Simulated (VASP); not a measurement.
# AlRu (Pm-3m) in VASP: a series of runs

AlRu is run at these levels: PBE; tasks: single point.

All numbers are computed with VASP 6.6.1; they aren't measurements. Logs are shortened: lines on timing, memory, paths and dates and some standing lists are left out, and cuts for length are marked.

**1. The cell of the first run**

It takes space group Pm-3m (No. 221, cubic). Conventional cell: a = 2.992 Å, b = 2.992 Å, c = 2.992 Å, α = 90.00°, β = 90.00°, γ = 90.00°. Al (site symmetry m-3m) has 8 Ru at 2.59 Å and 6 Al at 2.99 Å within 3.4 Å. Within 3.4 Å of Ru (site symmetry m-3m) lie 8 Al at 2.59 Å and 6 Ru at 2.99 Å.

**2. Single point, PBE**

INCAR reads:

```
SYSTEM = AlRu
ALGO = Fast ; EDIFF = 1E-6
ENCUT = 520 ; GGA = PE
ISIF = 2 ; ISMEAR = 0
ISYM = 0 ; LASPH = .TRUE.
LCHARG = .FALSE. ; LREAL = Auto
LWAVE = .FALSE. ; NBANDS = 82
NELM = 100 ; PREC = Accurate
SIGMA = 0.1
```

KPOINTS reads:

```
Automatic mesh
0
Gamma
  2 2 2
  0.5 0.5 0.5
```

POSCAR reads:

```
AlRu
1.0
    5.9832000000      0.0000000000      0.0000000000
    0.0000000000     -5.9832000000      0.0000000000
    0.0000000000      0.0000000000     -5.9832000000
Al Ru
8 8
Direct
    0.0000000000      0.5000000000      0.5000000000
    0.0000000000      0.5000000000      0.0000000000
    0.0000000000      0.0000000000      0.5000000000
    0.0000000000      0.0000000000      0.0000000000
    0.5000000000      0.5000000000      0.5000000000
    0.5000000000      0.5000000000      0.0000000000
    0.5000000000      0.0000000000      0.5000000000
    0.5000000000      0.0000000000      0.0000000000
    0.2500000000      0.2500000000      0.2500000000
    0.2500000000      0.2500000000      0.7500000000
    0.2500000000      0.7500000000      0.2500000000
    0.2500000000      0.7500000000      0.7500000000
    0.7500000000      0.2500000000      0.2500000000
    0.7500000000      0.2500000000      0.7500000000
    0.7500000000      0.7500000000      0.2500000000
    0.7500000000      0.7500000000      0.7500000000
```

Potentials or basis: VASP PAW PBE potentials, release 64 (Al, Ru_pv).

Command:

```
> cat potpaw_PBE.64/Al/POTCAR potpaw_PBE.64/Ru_pv/POTCAR > POTCAR
> mpirun -np 1 vasp_std > vasp.out
```

OUTCAR:

```text
SYSTEM = AlRu
   EDIFF = 1E-6
   ENCUT = 520
   GGA = PE
   ISIF = 2
   ISMEAR = 0
   ISYM = 0
   LASPH = .TRUE.
   LREAL = Auto
   NELM = 100
   PREC = Accurate

 ion  position               nearest neighbor table
   1  0.000  0.500  0.500-   9 2.59  10 2.59  11 2.59  12 2.59  13 2.59  14 2.59  15 2.59  16 2.59
                             5 2.99   2 2.99   3 2.99   2 2.99   3 2.99   5 2.99
   2  0.000  0.500  0.000-   9 2.59  10 2.59  11 2.59  12 2.59  13 2.59  14 2.59  15 2.59  16 2.59
                             6 2.99   1 2.99   4 2.99   1 2.99   4 2.99   6 2.99
   3  0.000  0.000  0.500-   9 2.59  10 2.59  11 2.59  12 2.59  13 2.59  14 2.59  15 2.59  16 2.59
                             7 2.99   1 2.99   4 2.99   4 2.99   1 2.99   7 2.99
   4  0.000  0.000  0.000-   9 2.59  10 2.59  11 2.59  12 2.59  13 2.59  14 2.59  15 2.59  16 2.59
                             8 2.99   2 2.99   3 2.99   3 2.99   2 2.99   8 2.99
   5  0.500  0.500  0.500-   9 2.59  10 2.59  11 2.59  12 2.59  13 2.59  14 2.59  15 2.59  16 2.59
                             7 2.99   1 2.99   6 2.99   6 2.99   7 2.99   1 2.99
   6  0.500  0.500  0.000-   9 2.59  10 2.59  11 2.59  12 2.59  13 2.59  14 2.59  15 2.59  16 2.59
                             8 2.99   2 2.99   5 2.99   5 2.99   8 2.99   2 2.99
   7  0.500  0.000  0.500-   9 2.59  10 2.59  11 2.59  12 2.59  13 2.59  14 2.59  15 2.59  16 2.59
                             8 2.99   3 2.99   5 2.99   8 2.99   5 2.99   3 2.99
   8  0.500  0.000  0.000-   9 2.59  10 2.59  11 2.59  12 2.59  13 2.59  14 2.59  15 2.59  16 2.59
                             7 2.99   4 2.99   6 2.99   7 2.99   6 2.99   4 2.99
   9  0.250  0.250  0.250-   1 2.59   2 2.59   3 2.59   4 2.59   5 2.59   6 2.59   7 2.59   8 2.59
                            10 2.99  11 2.99  13 2.99  10 2.99  11 2.99  13 2.99
  10  0.250  0.250  0.750-   1 2.59   2 2.59   3 2.59   4 2.59   5 2.59   6 2.59   7 2.59   8 2.59
                             9 2.99  12 2.99  14 2.99   9 2.99  12 2.99  14 2.99
  11  0.250  0.750  0.250-   1 2.59   2 2.59   3 2.59   4 2.59   5 2.59   6 2.59   7 2.59   8 2.59
                             9 2.99  12 2.99  15 2.99  12 2.99   9 2.99  15 2.99
  12  0.250  0.750  0.750-   1 2.59   2 2.59   3 2.59   4 2.59   5 2.59   6 2.59   7 2.59   8 2.59
                            10 2.99  11 2.99  16 2.99  11 2.99  10 2.99  16 2.99
  13  0.750  0.250  0.250-   1 2.59   2 2.59   3 2.59   4 2.59   5 2.59   6 2.59   7 2.59   8 2.59
                             9 2.99  14 2.99  15 2.99  14 2.99  15 2.99   9 2.99
  14  0.750  0.250  0.750-   1 2.59   2 2.59   3 2.59   4 2.59   5 2.59   6 2.59   7 2.59   8 2.59
                            10 2.99  13 2.99  16 2.99  13 2.99  16 2.99  10 2.99
  15  0.750  0.750  0.250-   1 2.59   2 2.59   3 2.59   4 2.59   5 2.59   6 2.59   7 2.59   8 2.59
                            11 2.99  13 2.99  16 2.99  16 2.99  13 2.99  11 2.99
  16  0.750  0.750  0.750-   1 2.59   2 2.59   3 2.59   4 2.59   5 2.59   6 2.59   7 2.59   8 2.59
                            12 2.99  14 2.99  15 2.99  15 2.99  14 2.99  12 2.99

IMPORTANT INFORMATION: All symmetrisations will be switched off!
NOSYMM: (Re-)initialisation of all symmetry stuff for point group C_1.

----------------------------------------------------------------------------------------

                                     Primitive cell

  volume of cell :     214.1907

  direct lattice vectors                    reciprocal lattice vectors
     5.983200000  0.000000000  0.000000000     0.167134644  0.000000000  0.000000000
     0.000000000 -5.983200000  0.000000000     0.000000000 -0.167134644  0.000000000
     0.000000000  0.000000000 -5.983200000     0.000000000  0.000000000 -0.167134644

  length of vectors
     5.983200000  5.983200000  5.983200000     0.167134644  0.167134644  0.167134644

  position of ions in fractional coordinates (direct lattice)
     0.000000000  0.500000000  0.500000000
     0.000000000  0.500000000  0.000000000
     0.000000000  0.000000000  0.500000000
     0.000000000  0.000000000  0.000000000
     0.500000000  0.500000000  0.500000000
     0.500000000  0.500000000  0.000000000
[... 8 lines left out ...]
     0.750000000  0.750000000  0.250000000
     0.750000000  0.750000000  0.750000000

  ion indices of the primitive-cell ions
   primitive index   ion index
                 1           1
                 2           2
                 3           3
                 4           4
                 5           5
                 6           6
[... 8 lines left out ...]
                15          15
                16          16

----------------------------------------------------------------------------------------

 KPOINTS: Automatic mesh

Automatic generation of k-mesh.
 Grid dimensions read from file:
 generate k-points for:    2    2    2

 Generating k-lattice:

  Cartesian coordinates                     Fractional coordinates (reciprocal lattice)
     0.083567322  0.000000000  0.000000000     0.500000000  0.000000000  0.000000000
     0.000000000 -0.083567322  0.000000000     0.000000000  0.500000000  0.000000000
     0.000000000  0.000000000 -0.083567322     0.000000000  0.000000000  0.500000000

  Length of vectors
     0.083567322  0.083567322  0.083567322

  Shift w.r.t. Gamma in fractional coordinates (k-lattice)
     0.500000000  0.500000000  0.500000000

 Subroutine IBZKPT returns following result:
 ===========================================

 Found      4 irreducible k-points:

 Following reciprocal coordinates:
            Coordinates               Weight
  0.250000  0.250000  0.250000      2.000000
 -0.250000  0.250000  0.250000      2.000000
 -0.250000 -0.250000  0.250000      2.000000
  0.250000 -0.250000  0.250000      2.000000
   k-points           NKPTS =      4   k-points in BZ     NKDIM =      4   number of bands    NBANDS=     82
   number of dos      NEDOS =    301   number of ions     NIONS =     16
   total plane-waves  NPLWV = 110592
   dimension x,y,z NGX =    48 NGY =   48 NGZ =   48
   dimension x,y,z NGXF=    96 NGYF=   96 NGZF=   96
   ions per type =               8   8
   NGX,Y,Z   is equivalent  to a cutoff of  13.34, 13.34, 13.34 a.u.
   NGXF,Y,Z  is equivalent  to a cutoff of  26.67, 26.67, 26.67 a.u.
 SYSTEM =  AlRu
   PREC   = accura    normal or accurate (medium, high low for compatibility)
   ISTART =      0    job   : 0-new  1-cont  2-samecut
   ICHARG =      2    charge: 1-file 2-atom 10-const
   ISPIN  =      1    spin polarized calculation?
   LNONCOLLINEAR =      F non collinear calculations
   LSORBIT =      F    spin-orbit coupling
   LASPH  =      T    aspherical Exc in radial PAW
   ENCUT  =  520.0 eV  38.22 Ry    6.18 a.u.  11.12 11.12 11.12*2*pi/ulx,y,z
   NELM   =    100;   NELMIN=  2; NELMDL= -5     # of ELM steps
   EDIFF  = 0.1E-05   stopping-criterion for ELM
   LREAL  =      T    real-space projection
   EDIFFG = 0.1E-04   stopping-criterion for IOM
   NSW    =      0    number of steps for IOM
   IBRION =     -1    ionic relax: 0-MD 1-quasi-New 2-CG
   NFREE  =      0    steps in history (QN), initial steepest desc. (CG)
   ISIF   =      2    stress and relaxation
   ISYM   =      0    0-nonsym 1-usesym 2-fastsym
   POTIM  = 0.5000    time-step for ionic-motion
   TEBEG  =    0.0;   TEEND  =   0.0 temperature during run
   PSTRESS=    0.0 pullay stress
   NELECT =     136.0000    total number of electrons
   NUPDOWN=      -1.0000    fix difference up-down
   EMIN   =  10.00;   EMAX   =-10.00  energy-range for DOS
   EFERMI =   0.00;   METHOD = LEGACY
   ISMEAR =     0;   SIGMA  =   0.10  broadening in eV -4-tet -1-fermi 0-gaus
   EFERMI_NEDOS =   21; number of points for ismear=-14 and -15
   IALGO  =     68    algorithm
   IMIX   =      4    mixing-type and parameters
     AMIX     =   0.40;   BMIX     =  1.00
     AMIX_MAG =   1.60;   BMIX_MAG =  1.00
  volume/ion in A,a.u.               =      13.39        90.34
  Fermi-wavevector in a.u.,A,eV,Ry     =   1.407087  2.659009 26.938090  1.979894
  Thomas-Fermi vector in A             =   2.529382
   LORBIT       =      0    0 simple, 1 ext, 2 COOP (PROOUT), +10 PAW based schemes
   GGA     = PE    functional components
   LHFCALC =     F    Hartree Fock is set to
   AEXX    =    0.0000 exact exchange contribution
   IVDW    =     0    specifies the selected vdW correction
   LEPSILON=     F    determine dielectric tensor
   LRPA    =     F    only Hartree local field effects (RPA)
 non-spin polarized calculation
 RMM-DIIS sequential band-by-band and
 Gauss-broadening in eV      SIGMA  =   0.10
  energy-cutoff  :      520.00
  volume of cell :      214.19
 maximum number of plane-waves:      5809
 NGX is ok and might be reduce to    48
   NGX = 23   NGY = 23   NGZ = 23

 number of electron     135.9999965 magnetization

 Free energy of the ion-electron system (eV)
  ---------------------------------------------------
  ext. energy  EPLUGINS =         0.00000000
  ---------------------------------------------------
  free energy    TOTEN  =      -111.98469866 eV

  energy without entropy =     -111.83003964  energy(sigma->0) =     -111.90736915

 E-fermi :  10.5329     XC(G=0): -12.5638

 val. band max:       10.5024333558   @ k =  -0.2500   0.2500   0.2500
 cond. band min:      10.8441012747   @ k =  -0.2500  -0.2500   0.2500
 fundamental gap:      0.3416679189
 Fermi energy:        10.5329191417

 k-point     1 :       0.2500    0.2500    0.2500
  band No.  band energies     occupation
      1     -31.2082      2.00000
      2     -31.2082      2.00000
      3     -31.2082      2.00000
      4     -31.1919      2.00000
      5     -31.1918      2.00000
      6     -31.1915      2.00000
[... 72 lines left out ...]
     79      14.9653      0.00000
     80      15.8040      0.00000

 k-point     2 :      -0.2500    0.2500    0.2500
  band No.  band energies     occupation
      1     -31.2082      2.00000
      2     -31.2082      2.00000
      3     -31.2082      2.00000
      4     -31.1919      2.00000
      5     -31.1918      2.00000
      6     -31.1915      2.00000
[... 72 lines left out ...]
     79      14.9653      0.00000
     80      15.8036      0.00000

 k-point     3 :      -0.2500   -0.2500    0.2500
  band No.  band energies     occupation
      1     -31.2082      2.00000
      2     -31.2082      2.00000
      3     -31.2082      2.00000
      4     -31.1919      2.00000
      5     -31.1918      2.00000
      6     -31.1915      2.00000
[... 72 lines left out ...]
     79      14.9653      0.00000
     80      15.8037      0.00000

 k-point     4 :       0.2500   -0.2500    0.2500
  band No.  band energies     occupation
      1     -31.2082      2.00000
      2     -31.2082      2.00000
      3     -31.2082      2.00000
      4     -31.1919      2.00000
      5     -31.1918      2.00000
      6     -31.1915      2.00000
[... 72 lines left out ...]
     79      14.9653      0.00000
     80      15.8048      0.00000
 [bands above 80 left out]

------------------------ aborting loop because EDIFF is reached ----------------------------------------

  FORCE on cell =-STRESS in cart. coord.  units (eV):
  Direction    XX          YY          ZZ          XY          YZ          ZX
  --------------------------------------------------------------------------------------
  -------------------------------------------------------------------------------------
  Total        7.1834166      7.1831695      7.1825211      0.0002168     -0.0002201      0.0003535
  in kB       53.7329986     53.7311502     53.7263002      0.0016214     -0.0016466      0.0026445
  external PRESSURE =      53.7301497 kB  Pullay stress =       0.0000000 kB

 VOLUME and BASIS-vectors are now :
 -----------------------------------------------------------------------------
  energy-cutoff  :      520.00
  volume of cell :      214.19
      direct lattice vectors                 reciprocal lattice vectors
     5.983200000  0.000000000  0.000000000     0.167134644  0.000000000  0.000000000
     0.000000000 -5.983200000  0.000000000     0.000000000 -0.167134644  0.000000000
     0.000000000  0.000000000 -5.983200000     0.000000000  0.000000000 -0.167134644

 POSITION                                       TOTAL-FORCE (eV/Angst)
 -----------------------------------------------------------------------------------
      0.00000     -2.99160     -2.99160         0.001628      0.001083      0.000995
      0.00000     -2.99160      0.00000         0.001648      0.001084     -0.001003
      0.00000      0.00000     -2.99160         0.001640     -0.001076      0.000978
      0.00000      0.00000      0.00000         0.001621     -0.001083     -0.000998
      2.99160     -2.99160     -2.99160        -0.001625      0.001087      0.000979
      2.99160     -2.99160      0.00000        -0.001639      0.001085     -0.001000
[... 8 lines left out ...]
      4.48740     -4.48740     -1.49580        -0.000029     -0.000000      0.000003
      4.48740     -4.48740     -4.48740        -0.000004      0.000006      0.000009
 -----------------------------------------------------------------------------------
    total drift:                               -0.000030     -0.000036      0.000067

  FREE ENERGIE OF THE ION-ELECTRON SYSTEM (eV)
  ---------------------------------------------------
  free  energy   TOTEN  =      -111.9846986613 eV

  energy  without entropy=     -111.8300396429  energy(sigma->0) =     -111.90736915
```

It took 66 s on 1 thread of Intel Xeon 6975P-C (Granite Rapids), shared host; peak memory 0.34 GiB.

What came out:

```
Free energy            : -111.9847 eV
Pressure               : 5.4 GPa
Band gap on the k mesh : zero (filled and empty bands touch)
```

Levels at points of the mesh, in eV from the Fermi level:
```csv
k point,band 66,band 67,band 68,band 69,band 70,band 71,band 72,band 73
"(0.25, 0.25, 0.25)",-0.24,-0.03,-0.03,-0.03,0.31,0.31,1.03,2.77
```

Caveat: the k points lie up to 0.53 Å⁻¹ apart.

**3. Single point, PBE**

INCAR reads:

```
SYSTEM = AlRu
  ALGO = Normal
  EDIFF = 1E-7
  ENCUT = 520
  GGA = PE
  ISIF = 2
  ISMEAR = -1
  LASPH = .TRUE.
  LCHARG = .TRUE.
  LELF = .TRUE.
  LREAL = Auto
  LVHAR = .TRUE.
  LWAVE = .FALSE.
  NBANDS = 82
  NELM = 60
  PREC = Accurate
  SIGMA = 0.1551
```

KPOINTS is that of step 2.

POSCAR is that of step 2.

Potentials or basis: VASP PAW PBE potentials, release 64 (Al, Ru_pv).

Command:

```
> cat potpaw_PBE.64/Al/POTCAR potpaw_PBE.64/Ru_pv/POTCAR > POTCAR
> mpirun -np 1 vasp_std > vasp.out
```

It took 29 s on 1 thread of Intel Xeon 6975P-C (Granite Rapids), shared host; peak memory 0.33 GiB.

Results (log left out):

```
Free energy            : -112.7574 eV
Pressure               : 5.8 GPa
Band gap on the k mesh : zero (filled and empty bands touch)
```

Levels at points of the mesh, in eV from the Fermi level:
```csv
k point,band 65,band 66,band 67,band 68,band 69,band 70,band 71,band 72,band 73,band 74
"(0.25, 0.25, 0.25)",-0.35,-0.35,-0.14,-0.14,-0.14,0.21,0.21,0.91,2.66,2.66
```

Caveat: the k points lie up to 0.53 Å⁻¹ apart.

The gap in the log of VASP goes by the Fermi energy; the results here count the filled bands.